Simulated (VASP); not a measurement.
# LaSb: equation of state with r2SCAN

The system is LaSb.

```xyz
2
Lattice="0.0000 3.2806 3.2806 3.2806 0.0000 3.2806 3.2806 3.2806 0.0000" Properties=species:S:1:pos:R:3 pbc="T T T"
La    0.0000    0.0000    0.0000
Sb    3.2806    3.2806    3.2806
```

```
Program                : VASP 6.6.1
Task                   : equation of state
Functional             : r2SCAN
Potentials or basis    : VASP PAW PBE potentials, release 64 (La, Sb)
Cutoff                 : 520 eV
k mesh                 : 6 × 6 × 6
Occupations            : fermi-dirac, width 0.05 eV
Spin                   : no spin polarisation
Ladder                 : gaps
Further INCAR settings : ALGO = Normal; EDIFF = 1e-06
```

* Equilibrium volume: 35.31 Å³/atom
* Bulk modulus: 55 GPa
* Pressure derivative of the bulk modulus: 4.2 (rough: it moves with the points fitted)

Energy against volume, from the lowest point:
```csv
volume (Å³/atom),energy (meV/atom)
33.895,10.48
34.601,2.53
35.308,0.00
36.014,2.34
36.720,9.07
```

All runs of the series together: 10 min on 1 thread of Intel(R) Xeon(R) Platinum 8259CL CPU @ 2.50GHz (Skylake/Cascade Lake) (shared host).

Caveat: the PAW data sets were made with another functional, which shifts forces and pressure a little. The run has no spin-orbit coupling, so splittings on La, Sb are missing.
